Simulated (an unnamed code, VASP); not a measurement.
# EuS: VASP beside the unnamed code

Wanted: the spread between two codes on one cell, functional and k mesh. The cell is a member of a volume series, scaled by 1.015 from a relaxed one, so a pressure remains.

Program: the unnamed code. Level of theory: plane waves, with VASP 6.6.1 beside it; single point at PBEsol, single point at PBE and single point at LDA, DFT+U. Results are calculated unless marked as measured.

### Step 1. The starting structure

It takes space group Fm-3m (No. 225, cubic). The conventional cell has a = 5.740 Å, b = 5.740 Å, c = 5.740 Å, α = 90.00°, β = 90.00°, γ = 90.00°. Eu has 6 S at 2.87 Å nearest. S has 6 Eu at 2.87 Å nearest. Farther neighbours and most contacts between anions are not listed.

As a file:

```cif
data_structure
_symmetry_space_group_name_H-M 'Fm-3m'
_symmetry_Int_Tables_number 225
_cell_length_a 5.7400
_cell_length_b 5.7400
_cell_length_c 5.7400
_cell_angle_alpha 90.000
_cell_angle_beta 90.000
_cell_angle_gamma 90.000
_cell_volume 189.11
loop_
_atom_site_label
_atom_site_type_symbol
_atom_site_symmetry_multiplicity
_atom_site_Wyckoff_symbol
_atom_site_fract_x
_atom_site_fract_y
_atom_site_fract_z
_atom_site_occupancy
Eu1 Eu 4 a 0.00000 0.00000 0.00000 1
S1 S 4 b 0.50000 0.00000 0.00000 1
```

### Step 2. VASP: single point, PBEsol, volume scaled by 1.015

A single point gives forces, pressure and levels at one fixed geometry, so differences don't come from the geometry; what else differs is listed under the comparison.

Lines of VASP's logs that name or quote its potential files are left out.

The input asks for a relaxation, which ended at its first step since no free force or stress exceeded the threshold; so it serves as a single point.

INCAR

```
SYSTEM = EuS
PREC = Accurate
ENCUT = 450
EDIFF = 1E-06
NELM = 150
ISMEAR = 0
SIGMA = 0.05
LREAL = .FALSE.
ALGO = Normal
GGA = PS
NBANDS = 23
ISPIN = 2
MAGMOM = 7 0
LASPH = .TRUE.
LMAXMIX = 6
AMIX = 0.2
BMIX = 1E-04
AMIX_MAG = 0.8
BMIX_MAG = 1E-04
LORBIT = 11
LWAVE = .FALSE.
LCHARG = .FALSE.
KPAR = 4
IBRION = 2
NSW = 30
ISIF = 4
EDIFFG = -0.01
```

POSCAR

```
EuS
1.0
    0.0000000000      2.8699752434      2.8699752434
    2.8699752434      0.0000000000      2.8699752434
    2.8699752434      2.8699752434      0.0000000000
Eu S
1 1
Direct
    0.0000000000      0.0000000000      0.0000000000
    0.5000000000      0.5000000000      0.5000000000
```

KPOINTS

```
Automatic mesh
0
Gamma
10 10 10
0 0 0
```

The projector-augmented-wave data sets are Eu and S (PBE family, release 64).

The run is started by

```console
> mpirun -np 4 vasp_std
```

Numbers of over 12 decimals in the logs are rounded to 6 here.

What it wrote:

```text
[banner, memory and clock lines left out]
running    4 mpi-ranks, on    1 nodes
 distrk:  each k-point on    1 cores,    4 groups
 distr:  one band on    1 cores,    1 groups

 POSCAR found type information on POSCAR EuS
 POSCAR found :  2 types and       2 ions
|                                                                             |
|               ----> ADVICE to this user running VASP <----                  |
|                                                                             |
|     You enforced a specific xc type in the INCAR file but a different       |
|     [... a line on the potential file left out ...]
|     I HOPE YOU KNOW WHAT YOU ARE DOING!                                     |
|                                                                             |

 LDA part: xc-table for (Slater+PW92), standard interpolation
 POSCAR, INCAR and KPOINTS ok, starting setup
 FFT: planning ... GRIDC
 FFT: planning ... GRID_SOFT
 FFT: planning ... GRID
 WAVECAR not read
 entering main loop
       N       E                     dE             d eps       ncg     rms          rms(c)
DAV:   1     0.123005960534E+03    0.12301E+03   -0.79026E+03  6241   0.378E+03
DAV:   2    -0.143507391149E+01   -0.12444E+03   -0.11054E+03  6107   0.355E+02
DAV:   3    -0.160197399856E+02   -0.14585E+02   -0.14273E+02  6205   0.884E+01
DAV:   4    -0.181917473973E+02   -0.21720E+01   -0.21564E+01  8226   0.204E+01
DAV:   5    -0.182531954124E+02   -0.61448E-01   -0.61415E-01  6688   0.513E+00    0.329E+01
DAV:   6    -0.205921707238E+02   -0.23390E+01   -0.94564E-01  5933   0.156E+01    0.205E+01
DAV:   7    -0.205975641078E+02   -0.53934E-02   -0.10702E+00  6473   0.146E+01    0.148E+01
DAV:   8    -0.205841572650E+02    0.13407E-01   -0.15247E-01  6967   0.582E+00    0.119E+01
DAV:   9    -0.206068315804E+02   -0.22674E-01   -0.21768E-01  6743   0.590E+00    0.240E+00
DAV:  10    -0.205854648321E+02    0.21367E-01   -0.14966E-01  6435   0.552E+00    0.936E-01
DAV:  11    -0.205824338451E+02    0.30310E-02   -0.79004E-03  7798   0.972E-01    0.537E-01
DAV:  12    -0.205821585467E+02    0.27530E-03   -0.28060E-03  7124   0.675E-01    0.354E-01
DAV:  13    -0.205821384255E+02    0.20121E-04   -0.23801E-04  7144   0.949E-02    0.229E-01
DAV:  14    -0.205821439481E+02   -0.55225E-05   -0.26858E-05  7854   0.274E-02    0.102E-01
DAV:  15    -0.205821489088E+02   -0.49607E-05   -0.63073E-05  6087   0.115E-01    0.765E-02
DAV:  16    -0.205821510647E+02   -0.21559E-05   -0.42673E-06  6127   0.229E-02    0.370E-02
DAV:  17    -0.205821469432E+02    0.41215E-05   -0.25264E-05  5829   0.781E-02    0.115E-02
DAV:  18    -0.205821467400E+02    0.20318E-06   -0.87648E-07  4225   0.108E-02
   1 F= -.20582147E+02 E0= -.20581535E+02  d E =-.205821E+02  mag=     6.9330
 curvature:   0.00 expect dE= 0.000E+00 dE for cont linesearch  0.000E+00
 trial: gam= 0.00000 g(F)=  0.120E-60 g(S)=  0.650E-33 ort = 0.000E+00 (trialstep = 0.100E+01)
 search vector abs. value=  0.100E-09
 reached required accuracy - stopping structural energy minimisation
```

Parts of OUTCAR (step 2):

```text
ion  position               nearest neighbor table
   1  0.000  0.000  0.000-   2 2.87   2 2.87   2 2.87   2 2.87   2 2.87   2 2.87
   2  0.500  0.500  0.500-   1 2.87   1 2.87   1 2.87   1 2.87   1 2.87   1 2.87

  LATTYP: Found a face centered cubic cell.
 ALAT       =     5.7399504868

 Subroutine GETGRP returns: Found 48 space group operations
 (whereof 48 operations were pure point group operations)

The static configuration has the point symmetry O_h .

 Found     47 irreducible k-points:

   k-points           NKPTS =     47   k-points in BZ     NKDIM =     47   number of bands    NBANDS=     23

   dimension x,y,z NGX =    28 NGY =   28 NGZ =   28
   dimension x,y,z NGXF=    56 NGYF=   56 NGZF=   56

   ENCUT  =  450.0 eV  33.07 Ry    5.75 a.u.   7.02  7.02  7.02*2*pi/ulx,y,z

   NELECT =      23.0000    total number of electrons

 k-points in reciprocal lattice and weights: Automatic mesh
   0.00000000  0.00000000  0.00000000       0.001
   0.10000000  0.00000000  0.00000000       0.008
   0.20000000  0.00000000  0.00000000       0.008
   0.30000000  0.00000000  0.00000000       0.008
   0.40000000  0.00000000  0.00000000       0.008
   0.50000000  0.00000000  0.00000000       0.004
   0.10000000  0.10000000  0.00000000       0.006
   0.20000000  0.10000000  0.00000000       0.024
   0.30000000  0.10000000  0.00000000       0.024
[...]
-0.30000000  0.40000000  0.20000000       0.024
  -0.30000000  0.50000000  0.20000000       0.012

 average (electrostatic) potential at core
       1 -37.8886       2 -87.1805

 E-fermi :   4.7857

 spin component 1
 k-point     1 :       0.0000    0.0000    0.0000
  band No.  band energies     occupation
    ...
      8       2.0105      1.00000
      9       4.3441      1.00000
     10       4.5482      1.00000
     11       4.5482      1.00000
     12       4.5482      1.00000
     13       4.9764      0.00000
     14       4.9764      0.00000
     15       4.9764      0.00000
     16       5.7344      0.00000
     17       5.7344      0.00000
    ...

 k-point     2 :       0.1000    0.0000    0.0000
  band No.  band energies     occupation
    ...
      9       4.3309      1.00000
     10       4.5180      1.00000
     11       4.5180      1.00000
     12       4.5486      1.00000
     13       4.7697      0.67461
     14       4.8194      0.16982
     15       4.8194      0.16982
     16       5.8963      0.00000
     17       5.9709      0.00000
     18       5.9709      0.00000
    ...

 k-point     3 :       0.2000    0.0000    0.0000
  band No.  band energies     occupation
    ...
     11       4.4620      1.00000
     12       4.5501      1.00000
     13       4.6070      1.00000
     14       4.6379      0.99999
     15       4.6379      0.99999
     16       6.1543      0.00000
     17       6.5377      0.00000
     18       6.5377      0.00000
     19       7.9639      0.00000
     20       8.3061      0.00000
    ...

 k-point     4 :       0.3000    0.0000    0.0000
  band No.  band energies     occupation
    ...
     11       4.4156      1.00000
     12       4.5420      1.00000
     13       4.5420      1.00000
     14       4.5502      1.00000
     15       4.5518      1.00000
     16       6.5852      0.00000
     17       7.3458      0.00000
     18       7.3458      0.00000
     19       9.0197      0.00000
     20       9.6867      0.00000
    ...

 k-point     5 :       0.4000    0.0000    0.0000
  band No.  band energies     occupation
    ...
     11       4.3883      1.00000
     12       4.4997      1.00000
     13       4.4997      1.00000
     14       4.5374      1.00000
     15       4.5532      1.00000
     16       7.2587      0.00000
     17       8.2507      0.00000
     18       8.2507      0.00000
     19       9.0693      0.00000
     20      11.0643      0.00000
    ...

 k-point     6 :       0.5000    0.0000    0.0000
  band No.  band energies     occupation
    ...
     11       4.3796      1.00000
     12       4.4880      1.00000
     13       4.4880      1.00000
     14       4.5373      1.00000
     15       4.5538      1.00000
     16       8.0163      0.00000
     17       8.3666      0.00000
     18       8.7502      0.00000
     19       8.7502      0.00000
     20      11.9201      0.00000
    ...

  Total       -0.2797970     -0.2797970     -0.2797970     -0.0000000     -0.0000000     -0.0000000
  in kB       -9.4817643     -9.4817643     -9.4817643     -0.0000000     -0.0000000     -0.0000000
  external PRESSURE =      -9.4817643 kB  Pullay stress =       0.0000000 kB

  energy-cutoff  :      450.00
  volume of cell :       47.28
      direct lattice vectors                 reciprocal lattice vectors
     0.000000000  2.869975243  2.869975243    -0.174217531  0.174217531  0.174217531
     2.869975243  0.000000000  2.869975243     0.174217531 -0.174217531  0.174217531
     2.869975243  2.869975243  0.000000000     0.174217531  0.174217531 -0.174217531

 POSITION                                       TOTAL-FORCE (eV/Angst)
 -----------------------------------------------------------------------------------
      0.00000      0.00000      0.00000         0.000000      0.000000      0.000000
      2.86998      2.86998      2.86998        -0.000000      0.000000     -0.000000
 -----------------------------------------------------------------------------------
    total drift:                               -0.000000      0.000000      0.000000

  FREE ENERGIE OF THE ION-ELECTRON SYSTEM (eV)
  ---------------------------------------------------
  free  energy   TOTEN  =       -20.5821467400 eV

  energy  without entropy=      -20.5809235324  energy(sigma->0) =      -20.58153514

 reached required accuracy - stopping structural energy minimisation

 total charge
# of ion       s       p       d       f       tot
--------------------------------------------------
    1        2.028   5.728   0.395   6.590  14.741
    2        1.313   2.434   0.000   0.000   3.746
--------------------------------------------------
tot          3.341   8.162   0.395   6.590  18.487

 magnetization (x)
# of ion       s       p       d       f       tot
--------------------------------------------------
    1       -0.011  -0.098   0.110   6.547   6.547
    2       -0.008  -0.071   0.000   0.000  -0.079
--------------------------------------------------
tot         -0.020  -0.169   0.110   6.547   6.468

[... 6 further parts left out ...]
```

The cell holds one magnetic atom, so no antiferromagnetic order fits into it. Without U or exact exchange, f electrons of an open shell come out too delocalised. The run keeps the 48 symmetry operations of its start, so it cannot find a distortion of lower symmetry.

### Step 3. The unnamed code: single point, PBEsol, volume scaled by 1.015

The unnamed code runs on its default PAW (the set named soft_2) files.

The same cell, functional, mesh and smearing now go to the unnamed code, which takes its cutoff from its data sets.

input.yaml

```yaml
crystal:
  lattice:
    - [0.0, 2.86997524, 2.86997524]
    - [2.86997524, 0.0, 2.86997524]
    - [2.86997524, 2.86997524, 0.0]
  atoms:
    - { symbol: Eu, position: [0.0, 0.0, 0.0], spin: 7.0 }
    - { symbol: S, position: [0.5, 0.5, 0.5] }
hamiltonian:
  xc: pbesol
  pseudopotentials: { kind: paw }
magnetization:
  spin_polarized: true
kpoints:
  mp_grid: { grid: [10, 10, 10] }
scf:
  occupations: { method: gaussian, width: 0.05 }
  n_extra_bands: 9
output:
  forces: true
  stress: true
  eigenvalues: true
```

The run is started by

```console
> dft run input.yaml --threads 2 --pin off --max-ram 4608MiB --backend cpu --events-out ev --progress --plain --runs-dir out
```

What it wrote:

```text
scf.n_extra_bands = 9 over 12 filled bands (N_el = 23.0): the run solves 21 bands
Engine: dft, aarch64-unknown-linux-gnu
Pseudopotentials: kind: paw
Pseudopotential: Eu, paw, valence charge 17, recommended cutoff 420 eV (normal), Eu.paw
Pseudopotential: S, paw, valence charge 6, recommended cutoff 420 eV (normal), S.paw
Functional definition: PBEsol
  exchange = pbesol_x
  correlation = pbesol_c
Crystal: 2 atoms, lattice volume = 47.279 Å³
Basis set: ecut = 420 eV, 941 PW (Γ), exchange–correlation on 60×60×60 points (8 copies of the dense FFT grid, shifted against one another)
Bands: 21, of which v1, the nominal top of the filled ones, is band 12 counted from 1 (11 counted from 0)
Symmetry: 48 space group operations
Space group: Fm-3m (ITA 225), of the structure as read, at distance tolerance 3.6e-5 Å
Magnetic group: BNS 225.116 (UNI 1618), of the structure as read, at distance tolerance 3.6e-5 Å
k-points: 47 of 1000
Non-local potential: Eu, projectors of the file, l = 0: 3, l = 1: 2, l = 2: 2, l = 3: 3
Non-local potential: S, projectors of the file, l = 0: 2, l = 1: 2, l = 2: 2
PAW form: soft (Blöchl's): semilocal exchange-correlation on the pseudo side does not see the compensation charge
PAW frozen core: Eu, regenerated for the run's functional, and the local potential with it (the file was generated under x = pbe(κ = 0.804, μ = 0.219515), c = pbe(β = 0.066725))
PAW frozen core: S, regenerated for the run's functional, and the local potential with it (the file was generated under x = pbe(κ = 0.804, μ = 0.219515), c = pbe(β = 0.066725))
PAW one-centre angular grid: Eu, 590 points (default); XC on 64 Gauss nodes
PAW one-centre angular grid: S, 110 points (default); XC on 64 Gauss nodes
Initial density: superposition of atomic densities (chi_scale 0.1, normalization cell)
Starting moments: Σ|m| = 7 μB on 1 of 2 sites
Initial wavefunctions: pseudopotential atomic-orbital guess
Functional: x = pbesol(κ = 0.804, μ = 0.123457), c = pbesol(β = 0.046)
iter 1 solved again at ethr=2.66e-3 eV; its pass at ethr=3.10e-3 eV (dr2=6.11e-1 eV) is discarded
SCF iter   1: F=—  HF=-9553.206614 eV  |F-HF|=—  |Δ(HF+E_count)|=         —  Δρ=3.34e-2 (↑3.34e-2 ↓2.31e-2)  dr2=6.05e-1  dr2_m=2.62e-1  M=6.802 μB ∫|m|=6.894 μB  β_m=0.30  ethr=2.66e-3  ⟨swp⟩=1.0  Hψ=12426  notcnv=0
Mixer restart at iter 1: flushing history
preconditioner: auto → Kerker (q_TF=auto, 2.420 Å⁻¹)  [metal: Δε(μ)=0.021 eV  Ē_g=12.443 eV  σ=0.050 eV  W_gap=0.22  n_scr=14 (ndim 8)  ℏωp=24.7 eV  f_vac=0.000  D(μ)=2.94/eV (n_scr^D=26)]
spin=Collinear: Kerker preconditioning applied to the charge; magnetization (m = ρ↑ − ρ↓) channel mixes plain (no charge-response kernel on spin).
SCF iter   2: F=—  HF=-9553.362097 eV  |F-HF|=—  |Δ(HF+E_count)|=   1.55e-1  Δρ=2.31e-2 (↑2.31e-2 ↓1.67e-2)  dr2=3.24e-1  dr2_m=1.25e-1  M=6.802 μB ∫|m|=6.903 μB  β_m=0.57  ethr=2.63e-3  ⟨swp⟩=2.4  Hψ=3090  notcnv=0
SCF iter   3: F=—  HF=-9553.672674 eV  |F-HF|=—  |Δ(HF+E_count)|=   3.11e-1  Δρ=1.36e-2 (↑1.36e-2 ↓3.89e-3)  dr2=9.08e-2  dr2_m=2.22e-2  M=6.830 μB ∫|m|=6.958 μB  β_m=0.65  ethr=1.41e-3  ⟨swp⟩=2.6  Hψ=3919  notcnv=0  defer=62
SCF iter   4: F=—  HF=-9553.794078 eV  |F-HF|=—  |Δ(HF+E_count)|=         —  Δρ=5.84e-3 (↑5.84e-3 ↓2.37e-3)  dr2=3.30e-2  dr2_m=2.39e-3  M=6.878 μB ∫|m|=7.005 μB  β_m=0.65  ethr=3.95e-4  ⟨swp⟩=2.8  Hψ=4314  notcnv=0  defer=81
Mixer restart at iter 4: flushing history
SCF iter   5: F=—  HF=-9553.820199 eV  |F-HF|=—  |Δ(HF+E_count)|=   2.61e-2  Δρ=4.12e-3 (↑4.12e-3 ↓1.66e-3)  dr2=1.91e-2  dr2_m=1.11e-3  M=6.905 μB ∫|m|=7.032 μB  β_m=0.60  ethr=1.44e-4  ⟨swp⟩=3.0  Hψ=3984  notcnv=0  defer=80
SCF iter   6: F=—  HF=-9553.838630 eV  |F-HF|=—  |Δ(HF+E_count)|=   1.84e-2  Δρ=8.16e-4 (↑8.16e-4 ↓7.78e-4)  dr2=1.94e-3  dr2_m=5.97e-6  M=6.934 μB ∫|m|=7.064 μB  β_m=0.88  ethr=8.30e-5  ⟨swp⟩=2.9  Hψ=4306  notcnv=0  defer=80
SCF iter   7: F=—  HF=-9553.839037 eV  |F-HF|=—  |Δ(HF+E_count)|=   4.07e-4  Δρ=7.62e-4 (↑7.62e-4 ↓2.94e-4)  dr2=5.35e-4  dr2_m=5.75e-5  M=6.934 μB ∫|m|=7.067 μB  β_m=0.75  ethr=8.43e-6  ⟨swp⟩=2.5  Hψ=3598  notcnv=0  defer=80
SCF iter   8: F=—  HF=-9553.838825 eV  |F-HF|=—  |Δ(HF+E_count)|=   2.12e-4  Δρ=4.47e-4 (↑4.47e-4 ↓1.78e-4)  dr2=1.51e-4  dr2_m=1.63e-5  M=6.934 μB ∫|m|=7.066 μB  β_m=0.87  ethr=2.33e-6  ⟨swp⟩=2.0  Hψ=3628  notcnv=0  defer=80
SCF iter   9: F=—  HF=-9553.838890 eV  |F-HF|=—  |Δ(HF+E_count)|=   6.56e-5  Δρ=8.90e-5 (↑8.90e-5 ↓6.06e-5)  dr2=8.34e-6  dr2_m=8.00e-7  M=6.934 μB ∫|m|=7.066 μB  β_m=0.94  ethr=6.58e-7  ⟨swp⟩=2.2  Hψ=3094  notcnv=0  defer=80
SCF iter  10: F=—  HF=-9553.839954 eV  |F-HF|=—  |Δ(HF+E_count)|=   1.06e-3  Δρ=3.96e-5 (↑3.96e-5 ↓1.23e-5)  dr2=6.80e-7  dr2_m=1.72e-7  M=6.934 μB ∫|m|=7.067 μB  β_m=0.97  ethr=3.63e-8  ⟨swp⟩=2.5  Hψ=2904  notcnv=0  defer=80
SCF iter  11: F=—  HF=-9553.839955 eV  |F-HF|=—  |Δ(HF+E_count)|=   1.02e-6  Δρ=6.11e-6 (↑6.11e-6 ↓3.35e-6)  dr2=1.52e-8  dr2_m=5.86e-9  M=6.934 μB ∫|m|=7.067 μB  β_m=0.98  ethr=2.95e-9  ⟨swp⟩=2.0  Hψ=3057  notcnv=0  defer=80
SCF iter  12: F=-9553.839955 eV  HF=-9553.839955 eV  |F-HF|=4.64e-10  |Δ(HF+E_count)|=   3.34e-8  Δρ=1.95e-6 (↑1.95e-6 ↓7.29e-7)  dr2=1.28e-9  dr2_m=5.98e-10  M=6.934 μB ∫|m|=7.067 μB  ethr=6.61e-11  ⟨swp⟩=5.6  Hψ=7932  notcnv=0
SCF 1 converged in 12 iterations: F = -9553.839955 eV  dr2 = 1.28e-9
  greatest PAW one-centre occupation: 1.000 electrons in one spin orbital (limit 2), on the Eu atom at site 0 (counted from 0), in its partial waves of l = 0
SCF converged after 12 iterations
Magnetization: 6.9339 μB (14.9670 up, 8.0330 down)
Absolute magnetization: 7.0666 μB (∫|ρ↑−ρ↓|, with the PAW one-centre terms)
Spin contamination: 0.0148 ħ² per cell (⟨S²⟩ above its minimum at these occupations)
Per-site moments (μB) at R_I (Å): [(6.666655, 1.1838647865), (-0.058224, 1.1838647865)]
Free energy (F): -9553.839955 eV
Harris-Foulkes:  -9553.839955 eV  (|F-HF|=4.64e-10)
Internal energy: -9553.838814 eV  (E = F + TS)
E sigma→0 (E₀):  -9553.839384 eV
Entropy (-TS):   -0.001140 eV (-0.570 meV/atom)
Fermi energy:    11.522426 eV
--- Per-component energies (eV) ---
  E_band       = 20.465409
  E_kinetic    = 465.313093
  E_local      = -2026.408602  (includes V_loc(G=0)·N_el)
  E_nonlocal   = 496.361449
  E_hartree    = 801.651734
  E_xc         = -275.936587
  E_vxc        = -294.796019  (∫ρ·V_xc dr)
  E_paw        = -6867.562805  (= ΣΔE_a)
  E_vpaw       = -223.309855  (= ΣTr[D̂ρ^β])
  E_aug_tail   = 0.000002  (compensation charges beyond the density's cutoff)
  E_ewald      = -2147.905878
  E_core_change = 0.648780  (= ΣΔE_core)
  E_smearing   = -0.001140  (= −TS)
  E_closure    = -0.000000  (closes the sum)
  Σ components = -9553.839955   (vs F -9553.839955, Δ=0.00e0)
--- Forces (eV/Å), atoms counted from 1 ---
  atom   1  Eu    -0.00000000     0.00000000     0.00000000
  atom   2  S      0.00000000    -0.00000000    -0.00000000
  max |Σ_I F_I| component: 3.09e-30 eV/Å
--- Stress (GPa, compression-positive) ---
       -0.398434       0.000000      -0.000000
        0.000000      -0.398434      -0.000000
       -0.000000       0.000000      -0.398434
  P = ⅓ Tr σ = -0.3984 GPa (-3.984 kbar)
--- Band table (eV; the first three rows and the last of 94) ---
  k-point 0 ↑: bands = [... 8 lower, 11.0784, 11.2797, 11.2797, 11.2797, 11.7130, 11.7130, 11.7130, 12.5221, ... 5 higher]
  k-point 1 ↑: bands = [... 8 lower, 11.0670, 11.2510, 11.2510, 11.2803, 11.5089, 11.5575, 11.5575, 12.6800, ... 5 higher]
  k-point 2 ↑: bands = [... 8 lower, 11.0427, 11.1961, 11.1961, 11.2817, 11.3429, 11.3737, 11.3737, 12.9354, ... 5 higher]
  k-point 46 ↓: bands = [... 8 lower, 12.9563, 14.5044, 15.6991, 15.7087, 15.7321, 15.7448, 15.9036, 16.1565, ... 5 higher]
```

Run time: 8.4 s. Hardware: 2 threads of Arm Neoverse N1, shared host; peak memory 0.4 GiB; 15 s of CPU time.

In the SCF lines HF is the Harris–Foulkes energy and dr2 the Hartree energy of the density residual, in eV; the loop may stop once dr2 is under the threshold and the program's other checks hold. Hψ counts applications of the Hamiltonian.

The run ends at a pressure of -0.40 GPa.

### Step 4. Differences

Known differences besides the potentials themselves: the cutoff is 420 eV in the unnamed code and 450 eV in VASP; the unnamed code makes its cores anew for this functional, VASP keeps those of its PBE data sets; site moments are counted in spheres of each program's own size. Total energies have different zeros and are not compared.

Compared:

| quantity | unnamed code | VASP | difference |
| --- | --- | --- | --- |
| pressure (GPa) | -0.40 | -0.95 | +0.55 |
| pressure without the unnamed code's Pulay correction (GPa) | -0.45 | -0.95 | +0.49 |
| total moment (μB) | 6.93 | 6.93 | 0.00 |
| moment on Eu1 (μB) | 6.67 | 6.55 | +0.12 |
| moment on S2 (μB) | -0.06 | -0.08 | +0.02 |

The unnamed code's pressure holds a Pulay correction of 0.06 GPa; VASP's holds none.

(Part 1 of 2 ends here.)

[Lines on the potential files, build, host, timing and source positions are cut from VASP's logs without a mark.]

[Logs are printed without paths, hosts, clocks, repeated set-up lines and the standing remarks that a program may print on its own settings, such as how far it seeks lower states.]

[Hosts, paths, dates, database ids (printed as entryN), source tags and the programs' standing remarks are cut or masked in the printed files.]
